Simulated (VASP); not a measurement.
# BaPtO3 (P1) in VASP: single point with PBEsol

Aim: the single point of BaPtO3 with PBEsol.

Program: VASP 6.6.1. These are calculated values, not measurements. Logs are shortened: lines on timing, memory, paths and dates and some standing lists are left out, and cuts for length are marked.

### Step 1. The cell of the first run

The typed cell holds 5 atoms: a = 4.114 Å, b = 4.169 Å, c = 4.123 Å, α = 89.92°, β = 90.19°, γ = 89.97°.

### Step 2. Single point, PBEsol

INCAR

```
SYSTEM = BaPtO3
PREC     = Accurate       ! precision mode
ENCUT    = 520            ! plane-wave cutoff, eV
EDIFF    = 1E-7           ! SCF threshold, eV
ISMEAR   = -1             ! smearing method
SIGMA    = 0.15           ! smearing width, eV
LREAL    = .False.        ! projectors in reciprocal space
LASPH    = .True.         ! aspherical terms in the spheres
NELM     = 100            ! most SCF steps
ALGO     = Normal         ! electronic algorithm
ISIF     = 2              ! what is computed and relaxed
LWAVE    = .False.        ! write WAVECAR
LCHARG   = .False.        ! write CHGCAR
GGA      = PS             ! functional
NBANDS   = 27             ! bands
```

KPOINTS

```
Automatic mesh
0
Gamma
  4 4 4
  0 0 0
```

POSCAR

```
BaPtO3
1.0
    4.1135300000      0.0011900000     -0.0069200000
    0.0011900000      4.1691800000      0.0028800000
   -0.0069200000      0.0028800000      4.1228900000
Ba Pt O
1 1 3
Direct
    0.0066700000      0.9949100000      0.0156100000
    0.4962900000      0.4963000000      0.4877900000
    0.5018420183      0.5036786066      0.9871481616
    0.5146500000      0.0039700000      0.5092900000
    0.9904700000      0.5049200000      0.5045800000
```

Potentials or basis: VASP PAW PBE potentials, release 64 (Ba_sv, Pt, O).

The run is started by

```bash
cat potpaw_PBE.64/Ba_sv/POTCAR potpaw_PBE.64/Pt/POTCAR potpaw_PBE.64/O/POTCAR > POTCAR
mpirun -np 1 vasp_std > vasp.out
```

OUTCAR:

```text
SYSTEM = BaPtO3
   PREC = Accurate
   ENCUT = 520
   EDIFF = 1E-7
   ISMEAR = -1
   LREAL = .False.
   LASPH = .True.
   NELM = 100
   ISIF = 2
   GGA = PS

 ion  position               nearest neighbor table
   1  0.007  0.995  0.016-   5 2.87   4 2.88   3 2.89   4 2.90   4 2.91   3 2.92   5 2.93   5 2.94
                             3 2.94   4 2.96   3 2.97   5 2.99   2 3.48   2 3.49   2 3.54   2 3.55
   2  0.496  0.496  0.488-   5 2.03   4 2.06   3 2.06   3 2.06   5 2.08   4 2.12   1 3.48   1 3.49
                             1 3.54   1 3.55   1 3.63   1 3.63   1 3.67   1 3.67
   3  0.502  0.504  0.987-   2 2.06   2 2.06   1 2.89   1 2.92   1 2.94   1 2.97
   4  0.515  0.004  0.509-   2 2.06   2 2.12   1 2.88   1 2.90   1 2.91   1 2.96
   5  0.990  0.505  0.505-   2 2.03   2 2.08   1 2.87   1 2.93   1 2.94   1 2.99

  LATTYP: Found a triclinic cell.
 ALAT       =     4.1135359927
 B/A-ratio  =     1.4242191827
 C/A-ratio  =     1.0022756141
 COS(alpha) =     0.0013711704
 COS(beta)  =     0.0033604752
 COS(gamma) =     0.7025472798

  Lattice vectors:

 A1 = (  -4.1135300000,  -0.0011900000,   0.0069200000)
 A2 = (  -4.1147200000,  -4.1703700000,   0.0040400000)
 A3 = (  -0.0069200000,   0.0028800000,   4.1228900000)

Analysis of symmetry for initial positions (statically):
=====================================================================
 Subroutine PRICEL returns:
 Original cell was already a primitive cell.

 Routine SETGRP: Setting up the symmetry group for a
 triclinic supercell.

 Subroutine GETGRP returns: Found  1 space group operations
 (whereof  1 operations were pure point group operations)
 out of a pool of  2 trial point group operations.

The static configuration has the point symmetry C_1 .

Analysis of symmetry for dynamics (positions and initial velocities):
=====================================================================
 Subroutine PRICEL returns:
 Original cell was already a primitive cell.

 Routine SETGRP: Setting up the symmetry group for a
 triclinic supercell.

 Subroutine GETGRP returns: Found  1 space group operations
 (whereof  1 operations were pure point group operations)
 out of a pool of  2 trial point group operations.

The dynamic configuration has the point symmetry C_1 .

 Subroutine INISYM returns: Found  1 space group operations
 (whereof  1 operations are pure point group operations),
 and found     1 'primitive' translations

----------------------------------------------------------------------------------------

                                     Primitive cell

  volume of cell :      70.7075

  direct lattice vectors                    reciprocal lattice vectors
     4.113530000  0.001190000 -0.006920000     0.243100915 -0.000069670  0.000408078
     0.001190000  4.169180000  0.002880000    -0.000069670  0.239855455 -0.000167665
    -0.006920000  0.002880000  4.122890000     0.000408078 -0.000167665  0.242549112

  length of vectors
     4.113535993  4.169181165  4.122896813     0.243101267  0.239855524  0.242549513

  position of ions in fractional coordinates (direct lattice)
     0.006670000  0.994910000  0.015610000
     0.496290000  0.496300000  0.487790000
     0.501842018  0.503678607  0.987148162
     0.514650000  0.003970000  0.509290000
     0.990470000  0.504920000  0.504580000

  ion indices of the primitive-cell ions
   primitive index   ion index
                 1           1
                 2           2
                 3           3
                 4           4
                 5           5

----------------------------------------------------------------------------------------

 KPOINTS: Automatic mesh

Automatic generation of k-mesh.
 Grid dimensions read from file:
 generate k-points for:    4    4    4

 Generating k-lattice:

  Cartesian coordinates                     Fractional coordinates (reciprocal lattice)
     0.060775229 -0.000017417  0.000102019     0.250000000 -0.000000000  0.000000000
    -0.000017417  0.059963864 -0.000041916     0.000000000  0.250000000  0.000000000
     0.000102019 -0.000041916  0.060637278     0.000000000 -0.000000000  0.250000000

  Length of vectors
     0.060775317  0.059963881  0.060637378

  Shift w.r.t. Gamma in fractional coordinates (k-lattice)
     0.000000000  0.000000000  0.000000000

 Subroutine IBZKPT returns following result:
 ===========================================

 Found     36 irreducible k-points:

 Following reciprocal coordinates:
            Coordinates               Weight
  0.000000  0.000000  0.000000      1.000000
  0.250000  0.000000  0.000000      2.000000
  0.500000  0.000000  0.000000      1.000000
 -0.000000  0.250000  0.000000      2.000000
  0.250000  0.250000  0.000000      2.000000
  0.500000  0.250000  0.000000      2.000000
[... 16 lines left out ...]
 -0.000000 -0.250000  0.250000      2.000000
  0.250000 -0.250000  0.250000      2.000000
 [... further k-points ...]
   k-points           NKPTS =     36   k-points in BZ     NKDIM =     36   number of bands    NBANDS=     27
   number of dos      NEDOS =    301   number of ions     NIONS =      5
   total plane-waves  NPLWV =  32768
   dimension x,y,z NGX =    32 NGY =   32 NGZ =   32
   dimension x,y,z NGXF=    64 NGYF=   64 NGZF=   64
   ions per type =               1   1   3
   NGX,Y,Z   is equivalent  to a cutoff of  12.93, 12.76, 12.90 a.u.
   NGXF,Y,Z  is equivalent  to a cutoff of  25.87, 25.52, 25.81 a.u.
 SYSTEM =  BaPtO3
   PREC   = accura    normal or accurate (medium, high low for compatibility)
   ISTART =      0    job   : 0-new  1-cont  2-samecut
   ICHARG =      2    charge: 1-file 2-atom 10-const
   ISPIN  =      1    spin polarized calculation?
   LNONCOLLINEAR =      F non collinear calculations
   LSORBIT =      F    spin-orbit coupling
   LASPH  =      T    aspherical Exc in radial PAW
   ENCUT  =  520.0 eV  38.22 Ry    6.18 a.u.   7.65  7.75  7.67*2*pi/ulx,y,z
   NELM   =    100;   NELMIN=  2; NELMDL= -5     # of ELM steps
   EDIFF  = 0.1E-06   stopping-criterion for ELM
   LREAL  =      F    real-space projection
   EDIFFG = 0.1E-05   stopping-criterion for IOM
   NSW    =      0    number of steps for IOM
   IBRION =     -1    ionic relax: 0-MD 1-quasi-New 2-CG
   NFREE  =      0    steps in history (QN), initial steepest desc. (CG)
   ISIF   =      2    stress and relaxation
   ISYM   =      2    0-nonsym 1-usesym 2-fastsym
   POTIM  = 0.5000    time-step for ionic-motion
   TEBEG  =    0.0;   TEEND  =   0.0 temperature during run
   PSTRESS=    0.0 pullay stress
   NELECT =      38.0000    total number of electrons
   NUPDOWN=      -1.0000    fix difference up-down
   EMIN   =  10.00;   EMAX   =-10.00  energy-range for DOS
   EFERMI =   0.00;   METHOD = LEGACY
   ISMEAR =    -1;   SIGMA  =   0.15  broadening in eV -4-tet -1-fermi 0-gaus
   EFERMI_NEDOS =   21; number of points for ismear=-14 and -15
   IALGO  =     38    algorithm
   IMIX   =      4    mixing-type and parameters
     AMIX     =   0.40;   BMIX     =  1.00
     AMIX_MAG =   1.60;   BMIX_MAG =  1.00
  volume/ion in A,a.u.               =      14.14        95.43
  Fermi-wavevector in a.u.,A,eV,Ry     =   1.331009  2.515241 24.103859  1.771584
  Thomas-Fermi vector in A             =   2.460052
   LORBIT       =      0    0 simple, 1 ext, 2 COOP (PROOUT), +10 PAW based schemes
   GGA     = PS    functional components
   LHFCALC =     F    Hartree Fock is set to
   AEXX    =    0.0000 exact exchange contribution
   IVDW    =     0    specifies the selected vdW correction
   LEPSILON=     F    determine dielectric tensor
   LRPA    =     F    only Hartree local field effects (RPA)
 non-spin polarized calculation
  energy-cutoff  :      520.00
  volume of cell :       70.71
 maximum number of plane-waves:      1930
 NGX is ok and might be reduce to    32
   NGX = 15   NGY = 15   NGZ = 15

 number of electron      38.0000000 magnetization

 Free energy of the ion-electron system (eV)
  ---------------------------------------------------
  ext. energy  EPLUGINS =         0.00000000
  ---------------------------------------------------
  free energy    TOTEN  =       -31.79961190 eV

  energy without entropy =      -31.49111161  energy(sigma->0) =      -31.64536175

 E-fermi :   4.1746     XC(G=0): -11.3026

 val. band max:        4.1734233114   @ k =   0.2500   0.5000   0.5000
 cond. band min:       4.1757423429   @ k =   0.2500   0.2500   0.5000
 fundamental gap:      0.0023190315
 Fermi energy:         4.1746468395

 k-point     1 :       0.0000    0.0000    0.0000
  band No.  band energies     occupation
      1     -21.6224      2.00000
      2     -13.9936      2.00000
      3     -13.2623      2.00000
      4     -13.1183      2.00000
      5      -6.8018      2.00000
      6      -6.7652      2.00000
[... 19 lines left out ...]
     26      11.3711      0.00000
     27      11.4279      0.00000

 k-point     2 :       0.2500    0.0000    0.0000
  band No.  band energies     occupation
      1     -21.5838      2.00000
      2     -13.9465      2.00000
      3     -13.1962      2.00000
      4     -13.1119      2.00000
      5      -6.7436      2.00000
      6      -6.7025      2.00000
[... 19 lines left out ...]
     26      11.8051      0.00000
     27      11.8938      0.00000

 k-point     3 :       0.5000    0.0000    0.0000
  band No.  band energies     occupation
      1     -21.5444      2.00000
      2     -13.9820      2.00000
      3     -13.1249      2.00000
      4     -12.9955      2.00000
      5      -6.6834      2.00000
      6      -6.6411      2.00000
[... 594 lines left out ...]
      1     -21.5542      2.00000
      2     -13.8855      2.00000
      3     -13.1816      2.00000
      4     -13.0524      2.00000
      5      -6.8069      2.00000
      6      -6.6390      2.00000
[... 19 lines left out ...]
     26      11.9612      0.00000
     27      12.0138      0.00000

 k-point    24 :       0.2500   -0.2500    0.2500
  band No.  band energies     occupation
      1     -21.5243      2.00000
      2     -13.6752      2.00000
      3     -13.1681      2.00000
      4     -13.0426      2.00000
      5      -6.9172      2.00000
      6      -6.9039      2.00000
[... 19 lines left out ...]
     26      11.8345      0.00000
     27      12.7253      0.00000

 [... further k-points ...]

------------------------ aborting loop because EDIFF is reached ----------------------------------------

  FORCE on cell =-STRESS in cart. coord.  units (eV):
  Direction    XX          YY          ZZ          XY          YZ          ZX
  --------------------------------------------------------------------------------------
  -------------------------------------------------------------------------------------
  Total       -2.3037701     -2.4529198     -2.4104584     -0.0357242     -0.0788961      0.0879691
  in kB      -52.2016368    -55.5812545    -54.6191125     -0.8094833     -1.7877231      1.9933111
  external PRESSURE =     -54.1340013 kB  Pullay stress =       0.0000000 kB

 VOLUME and BASIS-vectors are now :
 -----------------------------------------------------------------------------
  energy-cutoff  :      520.00
  volume of cell :       70.71
      direct lattice vectors                 reciprocal lattice vectors
     4.113530000  0.001190000 -0.006920000     0.243100915 -0.000069670  0.000408078
     0.001190000  4.169180000  0.002880000    -0.000069670  0.239855455 -0.000167665
    -0.006920000  0.002880000  4.122890000     0.000408078 -0.000167665  0.242549112

 POSITION                                       TOTAL-FORCE (eV/Angst)
 -----------------------------------------------------------------------------------
      0.02851      4.14801      0.06718        -0.115711      0.047308     -0.319078
      2.03872      2.07116      2.00910        -0.110943      0.344166      0.357747
      2.05811      2.10337      4.06788        -0.083949     -0.028795      0.264702
      2.11351      0.01863      2.09620        -0.176201     -0.328575     -0.170467
      4.07144      2.10773      2.07493         0.486804     -0.034104     -0.132904
 -----------------------------------------------------------------------------------
    total drift:                               -0.000414     -0.000057     -0.000635

  FREE ENERGIE OF THE ION-ELECTRON SYSTEM (eV)
  ---------------------------------------------------
  free  energy   TOTEN  =       -31.7996118999 eV

  energy  without entropy=      -31.4911116074  energy(sigma->0) =      -31.64536175
```

It took 66 s on 1 thread of Intel Xeon Platinum 8259CL at 2.50GHz (Skylake/Cascade Lake), shared host; peak memory 0.22 GiB.

Results:

```yaml
Free_energy: -31.7996 eV
Pressure: -5.4 GPa
Largest_force: 0.509 eV/Å
Band_gap_on_the_k_mesh: zero (bands 19 and 20 overlap by 1.48 eV)
```

Forces on the atoms (eV/Å):
```
Ba  -0.116  0.047 -0.319
Pt  -0.111  0.344  0.358
O   -0.084 -0.029  0.265
O   -0.176 -0.329 -0.170
O    0.487 -0.034 -0.133
```

Caveat: the k points lie up to 0.38 Å⁻¹ apart, too coarse for converged energies and pressures of a metal; the PAW data sets were made with another functional, which shifts forces and pressure a little; spin-orbit coupling is left out, which moves the levels of the heavy elements.
